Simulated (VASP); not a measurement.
# CaMg2 (P6_3/mmc) in VASP: notebook

CaMg2 is run at these levels: r2SCAN; tasks: single point.

Everything below comes from runs of VASP 6.6.1. Logs are shortened: lines on timing, memory, paths and dates and some standing lists are left out, and cuts for length are marked.

## Step 1: The cell of the first run

The structure is hexagonal, space group P6_3/mmc (No. 194). The conventional cell has a = 3.445 Å, b = 3.445 Å, c = 16.686 Å, α = 90.00°, β = 90.00°, γ = 120.00°. Ca (site symmetry -6m2) has 6 Ca at 3.45 Å and 6 Mg at 3.48 Å within 4.5 Å. Within 4.3 Å of Mg (site symmetry 3m) lie 9 Mg at 3.30 to 3.45 Å and 3 Ca at 3.48 Å.

## Step 2: Single point, r2SCAN

File POSCAR:

```
CaMg2
1.0
    3.4450101980      0.0000000000      0.0000000000
   -1.7225050990      2.9834658355      0.0000000000
    0.0000000000      0.0000000000     16.6857768445
Ca Mg
2 4
Direct
    0.3333333333      0.6666666667      0.7500000000
    0.6666666667      0.3333333333      0.2500000000
    0.6666666667      0.3333333333      0.5790620000
    0.6666666667      0.3333333333      0.9209380000
    0.3333333333      0.6666666667      0.0790620000
    0.3333333333      0.6666666667      0.4209380000
```

File INCAR.step1:

```
PREC = Accurate
ENCUT = 520
ISMEAR = -1
SIGMA = 0.1
LREAL = False
LASPH = True
NELM = 60
NBANDS = 23
GGA = PE
ALGO = Normal
EDIFF = 1E-4
LWAVE = True
LCHARG = False
```

File INCAR.step2:

```
PREC = Accurate
ENCUT = 520
EDIFF = 1E-7
ISMEAR = -1
SIGMA = 0.1
LREAL = False
LASPH = True
NELM = 60
ALGO = Normal
ISIF = 2
LWAVE = False
LCHARG = True
METAGGA = R2SCAN
LMIXTAU = True
LELF = True
LVHAR = True
NBANDS = 23
ISTART = 1
```

File KPOINTS:

```
Automatic mesh
0
Gamma
  8 8 2
```

Potentials or basis: VASP PAW PBE potentials, release 64 (Ca_sv, Mg).

On the command line:

```bash
cat potpaw_PBE.64/Ca_sv/POTCAR potpaw_PBE.64/Mg/POTCAR > POTCAR
cp INCAR.step1 INCAR
mpirun -np 1 vasp_std > vasp.out
cp INCAR.step2 INCAR
mpirun -np 1 vasp_std > vasp.out
```

OUTCAR:

```text
PREC = Accurate
   ENCUT = 520
   EDIFF = 1E-7
   ISMEAR = -1
   LREAL = False
   LASPH = True
   NELM = 60
   ISIF = 2
   METAGGA = R2SCAN
   ISTART = 1

 ion  position               nearest neighbor table
   1  0.333  0.667  0.750-
   2  0.667  0.333  0.250-
   3  0.667  0.333  0.579-   6 3.30   6 3.30   6 3.30
   4  0.667  0.333  0.921-   5 3.30   5 3.30   5 3.30
   5  0.333  0.667  0.079-   4 3.30   4 3.30   4 3.30
   6  0.333  0.667  0.421-   3 3.30   3 3.30   3 3.30

  LATTYP: Found a hexagonal cell.
 ALAT       =     3.4450101980
 C/A-ratio  =     4.8434622499

  Lattice vectors:

 A1 = (   3.4450101980,   0.0000000000,   0.0000000000)
 A2 = (  -1.7225050990,   2.9834658355,   0.0000000000)
 A3 = (   0.0000000000,   0.0000000000,  16.6857768445)

Analysis of symmetry for initial positions (statically):
=====================================================================
 Subroutine PRICEL returns:
 Original cell was already a primitive cell.

 Routine SETGRP: Setting up the symmetry group for a
 hexagonal supercell.

 Subroutine GETGRP returns: Found 24 space group operations
 (whereof 12 operations were pure point group operations)
 out of a pool of 24 trial point group operations.

The static configuration has the point symmetry D_3d.
 The point group associated with its full space group is D_6h.

Analysis of symmetry for dynamics (positions and initial velocities):
=====================================================================
 Subroutine PRICEL returns:
 Original cell was already a primitive cell.

 Routine SETGRP: Setting up the symmetry group for a
 hexagonal supercell.

 Subroutine GETGRP returns: Found 24 space group operations
 (whereof 12 operations were pure point group operations)
 out of a pool of 24 trial point group operations.

The dynamic configuration has the point symmetry D_3d.
 The point group associated with its full space group is D_6h.

 Subroutine INISYM returns: Found 24 space group operations
 (whereof 12 operations are pure point group operations),
 and found     1 'primitive' translations

----------------------------------------------------------------------------------------

                                     Primitive cell

  volume of cell :     171.4976

  direct lattice vectors                    reciprocal lattice vectors
     3.445010198  0.000000000  0.000000000     0.290274903  0.167590322  0.000000000
    -1.722505099  2.983465836  0.000000000     0.000000000  0.335180644  0.000000000
     0.000000000  0.000000000 16.685776845     0.000000000  0.000000000  0.059931282

  length of vectors
     3.445010198  3.445009754 16.685776845     0.335180601  0.335180644  0.059931282

  position of ions in fractional coordinates (direct lattice)
     0.333333333  0.666666667  0.750000000
     0.666666667  0.333333333  0.250000000
     0.666666667  0.333333333  0.579062000
     0.666666667  0.333333333  0.920938000
     0.333333333  0.666666667  0.079062000
     0.333333333  0.666666667  0.420938000

  ion indices of the primitive-cell ions
   primitive index   ion index
                 1           1
                 2           2
                 3           3
                 4           4
                 5           5
                 6           6

----------------------------------------------------------------------------------------

 KPOINTS: Automatic mesh

Automatic generation of k-mesh.
 Grid dimensions read from file:
 generate k-points for:    8    8    2

 Generating k-lattice:

  Cartesian coordinates                     Fractional coordinates (reciprocal lattice)
     0.036284363  0.020948790  0.000000000     0.125000000  0.000000000  0.000000000
     0.000000000  0.041897580  0.000000000     0.000000000  0.125000000  0.000000000
     0.000000000  0.000000000  0.029965641     0.000000000  0.000000000  0.500000000

  Length of vectors
     0.041897575  0.041897580  0.029965641

  Shift w.r.t. Gamma in fractional coordinates (k-lattice)
     0.000000000  0.000000000  0.000000000

 Subroutine IBZKPT returns following result:
 ===========================================

 Found     20 irreducible k-points:

 Following reciprocal coordinates:
            Coordinates               Weight
  0.000000  0.000000  0.000000      1.000000
  0.125000  0.000000  0.000000      6.000000
  0.250000  0.000000  0.000000      6.000000
  0.375000 -0.000000  0.000000      6.000000
  0.500000  0.000000  0.000000      3.000000
  0.125000  0.125000  0.000000      6.000000
[... 12 lines left out ...]
  0.250000  0.250000  0.500000      6.000000
  0.375000  0.250000  0.500000      6.000000
   k-points           NKPTS =     20   k-points in BZ     NKDIM =     20   number of bands    NBANDS=     23
   number of dos      NEDOS =    301   number of ions     NIONS =      6
   total plane-waves  NPLWV =  98784
   dimension x,y,z NGX =    28 NGY =   28 NGZ =  126
   dimension x,y,z NGXF=    56 NGYF=   56 NGZF=  252
   ions per type =               2   4
   NGX,Y,Z   is equivalent  to a cutoff of  13.51, 13.51, 12.55 a.u.
   NGXF,Y,Z  is equivalent  to a cutoff of  27.02, 27.02, 25.11 a.u.
 SYSTEM =  unknown system
   PREC   = accura    normal or accurate (medium, high low for compatibility)
   ISTART =      1    job   : 0-new  1-cont  2-samecut
   ICHARG =      0    charge: 1-file 2-atom 10-const
   ISPIN  =      1    spin polarized calculation?
   LNONCOLLINEAR =      F non collinear calculations
   LSORBIT =      F    spin-orbit coupling
   LASPH  =      T    aspherical Exc in radial PAW
   ENCUT  =  520.0 eV  38.22 Ry    6.18 a.u.   6.41  6.41 31.02*2*pi/ulx,y,z
   NELM   =     60;   NELMIN=  2; NELMDL=  0     # of ELM steps
   EDIFF  = 0.1E-06   stopping-criterion for ELM
   LREAL  =      F    real-space projection
   EDIFFG = 0.1E-05   stopping-criterion for IOM
   NSW    =      0    number of steps for IOM
   IBRION =     -1    ionic relax: 0-MD 1-quasi-New 2-CG
   NFREE  =      0    steps in history (QN), initial steepest desc. (CG)
   ISIF   =      2    stress and relaxation
   ISYM   =      2    0-nonsym 1-usesym 2-fastsym
   POTIM  = 0.5000    time-step for ionic-motion
   TEBEG  =    0.0;   TEEND  =   0.0 temperature during run
   PSTRESS=    0.0 pullay stress
   NELECT =      28.0000    total number of electrons
   NUPDOWN=      -1.0000    fix difference up-down
   EMIN   =  10.00;   EMAX   =-10.00  energy-range for DOS
   EFERMI =   0.00;   METHOD = LEGACY
   ISMEAR =    -1;   SIGMA  =   0.10  broadening in eV -4-tet -1-fermi 0-gaus
   EFERMI_NEDOS =   21; number of points for ismear=-14 and -15
   IALGO  =     38    algorithm
   IMIX   =      4    mixing-type and parameters
     AMIX     =   0.40;   BMIX     =  1.00
     AMIX_MAG =   1.60;   BMIX_MAG =  1.00
  volume/ion in A,a.u.               =      28.58       192.89
  Fermi-wavevector in a.u.,A,eV,Ry     =   0.894763  1.690857 10.892843  0.800601
  Thomas-Fermi vector in A             =   2.017010
   LORBIT       =      0    0 simple, 1 ext, 2 COOP (PROOUT), +10 PAW based schemes
   METAGGA = R2SCAN    functional components
   LHFCALC =     F    Hartree Fock is set to
   AEXX    =    0.0000 exact exchange contribution
   IVDW    =     0    specifies the selected vdW correction
   LEPSILON=     F    determine dielectric tensor
   LRPA    =     F    only Hartree local field effects (RPA)
 non-spin polarized calculation
  energy-cutoff  :      520.00
  volume of cell :      171.50
 maximum number of plane-waves:      4660
 NGX is ok and might be reduce to    28
   NGX = 13   NGY = 13   NGZ = 63

 number of electron      27.9999999 magnetization

 Free energy of the ion-electron system (eV)
  ---------------------------------------------------
  ext. energy  EPLUGINS =         0.00000000
  ---------------------------------------------------
  free energy    TOTEN  =       -30.01726017 eV

  energy without entropy =      -29.87156168  energy(sigma->0) =      -29.94441092

 E-fermi :   2.3148     XC(G=0):  -8.7743

 val. band max:        2.2780402282   @ k =   0.3750   0.2500   0.0000
 cond. band min:       2.3254883165   @ k =   0.3750   0.2500   0.5000
 fundamental gap:      0.0474480883
 Fermi energy:         2.3148359550

 k-point     1 :       0.0000    0.0000    0.0000
  band No.  band energies     occupation
      1     -40.9205      2.00000
      2     -40.9205      2.00000
      3     -21.0214      2.00000
      4     -21.0214      2.00000
      5     -20.9049      2.00000
      6     -20.9049      2.00000
[... 15 lines left out ...]
     22       6.0017      0.00000
     23       7.0925      0.00000

 k-point     2 :       0.1250    0.0000    0.0000
  band No.  band energies     occupation
      1     -40.9133      2.00000
      2     -40.9133      2.00000
      3     -21.0118      2.00000
      4     -21.0118      2.00000
      5     -20.9635      2.00000
      6     -20.9635      2.00000
[... 15 lines left out ...]
     22       6.1491      0.00000
     23       6.7535      0.00000

 k-point     3 :       0.2500    0.0000    0.0000
  band No.  band energies     occupation
      1     -40.8960      2.00000
      2     -40.8960      2.00000
      3     -21.1023      2.00000
      4     -21.1023      2.00000
      5     -20.9886      2.00000
      6     -20.9886      2.00000
[... 15 lines left out ...]
     22       6.4986      0.00000
     23       6.5014      0.00000

 k-point     4 :       0.3750   -0.0000    0.0000
  band No.  band energies     occupation
      1     -40.8787      2.00000
      2     -40.8787      2.00000
      3     -21.2376      2.00000
      4     -21.2376      2.00000
      5     -20.9799      2.00000
      6     -20.9799      2.00000
[... 15 lines left out ...]
     22       5.3884      0.00000
     23       6.3713      0.00000

 k-point     5 :       0.5000    0.0000    0.0000
  band No.  band energies     occupation
      1     -40.8715      2.00000
      2     -40.8715      2.00000
      3     -21.2928      2.00000
      4     -21.2927      2.00000
      5     -20.9927      2.00000
      6     -20.9927      2.00000
[... 15 lines left out ...]
     22       4.8410      0.00000
     23       6.2568      0.00000

 k-point     6 :       0.1250    0.1250    0.0000
  band No.  band energies     occupation
      1     -40.9011      2.00000
      2     -40.9011      2.00000
      3     -21.0555      2.00000
      4     -21.0555      2.00000
      5     -20.9954      2.00000
      6     -20.9954      2.00000
[... 15 lines left out ...]
     22       6.3898      0.00000
     23       6.4004      0.00000

 k-point     7 :       0.2500    0.1250    0.0000
  band No.  band energies     occupation
      1     -40.8838      2.00000
      2     -40.8838      2.00000
      3     -21.1779      2.00000
      4     -21.1779      2.00000
      5     -20.9922      2.00000
      6     -20.9922      2.00000
[... 249 lines left out ...]
     22       6.2596      0.00000
     23       6.5078      0.00000

 k-point    17 :       0.2500    0.1250    0.5000
  band No.  band energies     occupation
      1     -40.8838      2.00000
      2     -40.8838      2.00000
      3     -21.1779      2.00000
      4     -21.1779      2.00000
      5     -20.9922      2.00000
      6     -20.9922      2.00000
[... 15 lines left out ...]
     22       5.6613      0.00000
     23       5.9886      0.00000

 k-point    18 :       0.3750    0.1250    0.5000
  band No.  band energies     occupation
      1     -40.8715      2.00000
      2     -40.8715      2.00000
      3     -21.2621      2.00000
      4     -21.2621      2.00000
      5     -21.0249      2.00000
      6     -21.0249      2.00000
[... 15 lines left out ...]
     22       4.8943      0.00000
     23       5.6763      0.00000

 k-point    19 :       0.2500    0.2500    0.5000
  band No.  band energies     occupation
      1     -40.8715      2.00000
      2     -40.8715      2.00000
      3     -21.2193      2.00000
      4     -21.2193      2.00000
      5     -21.0693      2.00000
      6     -21.0693      2.00000
[... 15 lines left out ...]
     22       4.7126      0.00000
     23       5.3572      0.00000

 k-point    20 :       0.3750    0.2500    0.5000
  band No.  band energies     occupation
      1     -40.8664      2.00000
      2     -40.8664      2.00000
      3     -21.2217      2.00000
      4     -21.2217      2.00000
      5     -21.1159      2.00000
      6     -21.1159      2.00000
[... 15 lines left out ...]
     22       4.2601      0.00000
     23       5.1913      0.00000

------------------------ aborting loop because EDIFF is reached ----------------------------------------

  FORCE on cell =-STRESS in cart. coord.  units (eV):
  Direction    XX          YY          ZZ          XY          YZ          ZX
  --------------------------------------------------------------------------------------
  -------------------------------------------------------------------------------------
  Total        1.4218415      1.4218410     -1.4402958      0.0000000      0.0000000      0.0000000
  in kB       13.2832321     13.2832275    -13.4556372      0.0000000      0.0000000      0.0000000
  external PRESSURE =       4.3702741 kB  Pullay stress =       0.0000000 kB

 VOLUME and BASIS-vectors are now :
 -----------------------------------------------------------------------------
  energy-cutoff  :      520.00
  volume of cell :      171.50
      direct lattice vectors                 reciprocal lattice vectors
     3.445010198  0.000000000  0.000000000     0.290274903  0.167590322  0.000000000
    -1.722505099  2.983465836  0.000000000     0.000000000  0.335180644  0.000000000
     0.000000000  0.000000000 16.685776845     0.000000000  0.000000000  0.059931282

 POSITION                                       TOTAL-FORCE (eV/Angst)
 -----------------------------------------------------------------------------------
     -0.00000      1.98898     12.51433         0.000000      0.000000      0.000000
      1.72251      0.99449      4.17144         0.000000      0.000000      0.000000
      1.72251      0.99449      9.66210         0.000000     -0.000000     -0.198887
      1.72251      0.99449     15.36657        -0.000000     -0.000000      0.198887
     -0.00000      1.98898      1.31921         0.000000      0.000000     -0.198887
     -0.00000      1.98898      7.02368        -0.000000      0.000000      0.198887
 -----------------------------------------------------------------------------------
    total drift:                               -0.000000      0.000000     -0.000000

  FREE ENERGIE OF THE ION-ELECTRON SYSTEM (eV)
  ---------------------------------------------------
  free  energy   TOTEN  =       -30.0172601696 eV

  energy  without entropy=      -29.8715616785  energy(sigma->0) =      -29.94441092
```

Run time: 5.1 min. Hardware: 1 thread of Intel Xeon 6975P-C (Granite Rapids), shared host; peak memory 0.37 GiB.

Results:

```
Free energy            : -30.0173 eV
Pressure               : 0.4 GPa
Largest force          : 0.199 eV/Å
Band gap on the k mesh : zero (bands 14 and 15 overlap by 1.56 eV)
```

Forces on the atoms (eV/Å):
```
Ca   0.000  0.000  0.000
Ca   0.000  0.000  0.000
Mg   0.000  0.000 -0.199
Mg   0.000  0.000  0.199
Mg   0.000  0.000 -0.199
Mg   0.000  0.000  0.199
```

Stress tensor (GPa, compression positive):
```
 1.33  0.00  0.00
 0.00  1.33  0.00
 0.00  0.00 -1.35
```

Levels at points of the mesh, in eV from the Fermi level:
| k point | band 10 | band 11 | band 12 | band 13 | band 14 | band 15 | band 16 | band 17 | band 18 | band 19 |
| --- | --- | --- | --- | --- | --- | --- | --- | --- | --- | --- |
| (0.00, 0.00, 0.00) | -5.86 | -4.95 | -3.79 | -3.25 | -0.96 | -0.95 | 0.97 | 3.17 | 3.17 | 3.17 |
| (0.50, 0.00, 0.00) | -1.70 | -1.68 | -1.52 | -0.91 | -0.58 | -0.49 | -0.08 | 0.07 | 0.79 | 1.87 |
| (0.00, 0.00, 0.50) | -6.03 | -4.51 | -4.51 | -2.28 | -2.28 | 0.32 | 0.32 | 3.17 | 3.17 | 3.17 |
| (0.50, 0.00, 0.50) | -1.79 | -1.58 | -1.58 | -0.76 | -0.76 | -0.37 | -0.37 | 0.52 | 0.52 | 1.93 |

Caveat: the PAW data sets were made with another functional, which shifts forces and pressure a little.

## Step 3: Single point, r2SCAN

This run uses another cell than the first one, of 29.17 Å³/atom.

Edit POSCAR of step 2 so:

```diff
@@ -2,5 +2,5 @@
 1.0
-    3.4450101980      0.0000000000      0.0000000000
-   -1.7225050990      2.9834658355      0.0000000000
-    0.0000000000      0.0000000000     16.6857768445
+    3.4682880000      0.0000000000      0.0000000000
+   -1.7341440000      3.0036250000      0.0000000000
+    0.0000000000      0.0000000000     16.7985220000
 Ca Mg
```

File INCAR.step1:

```
ALGO = Normal
EDIFF = 1E-4
ENCUT = 520
GGA = PE
ISMEAR = -1
LASPH = T
LCHARG = F
LREAL = F
LWAVE = T
NBANDS = 23
NELM = 60
PREC = Accurate
SIGMA = 0.1
```

File INCAR.step2:

```
ALGO = Normal
EDIFF = 1E-7
ENCUT = 520
ISIF = 2
ISMEAR = -1
ISTART = 1
LASPH = T
LCHARG = F
LMIXTAU = T
LREAL = F
LWAVE = F
METAGGA = R2SCAN
NBANDS = 23
NELM = 60
PREC = Accurate
SIGMA = 0.1
```

File KPOINTS:

```
k-points
0
Gamma
  8 8 2
```

Potentials or basis: VASP PAW PBE potentials, release 64 (Ca_sv, Mg).

On the command line:

```bash
cat potpaw_PBE.64/Ca_sv/POTCAR potpaw_PBE.64/Mg/POTCAR > POTCAR
cp INCAR.step1 INCAR
mpirun -np 1 vasp_std > vasp.out
cp INCAR.step2 INCAR
mpirun -np 1 vasp_std > vasp.out
```

Wall time 4.8 min (1 thread of Intel Xeon 6975P-C (Granite Rapids), shared host); peak memory 0.37 GiB.

Results (log left out):

```yaml
Free_energy: -30.0215 eV
Pressure: -0.1 GPa
Largest_force: 0.191 eV/Å
Band_gap_on_the_k_mesh: zero (bands 14 and 15 overlap by 1.55 eV)
```

Forces on the atoms (eV/Å):
```
Ca   0.000  0.000  0.000
Ca   0.000  0.000  0.000
Mg   0.000  0.000 -0.191
Mg   0.000  0.000  0.191
Mg   0.000  0.000 -0.191
Mg   0.000  0.000  0.191
```

Stress tensor (GPa, compression positive):
```
 0.82  0.00  0.00
 0.00  0.82  0.00
 0.00  0.00 -1.91
```

Levels at points of the mesh, in eV from the Fermi level:
```
           k point  band 12  band 13  band 14  band 15  band 16  band 17
(0.00, 0.00, 0.00)    -3.76    -3.22    -0.97    -0.95     0.97     3.15
(0.50, 0.00, 0.00)    -1.52    -0.91    -0.55    -0.50    -0.08     0.08
(0.00, 0.00, 0.50)    -4.47    -2.27    -2.27     0.32     0.32     3.15
(0.50, 0.00, 0.50)    -1.57    -0.74    -0.74    -0.37    -0.37     0.53
```

Caveat: the PAW data sets were made with another functional, which shifts forces and pressure a little.

The gap in the log of VASP goes by the Fermi energy; the results here count the filled bands.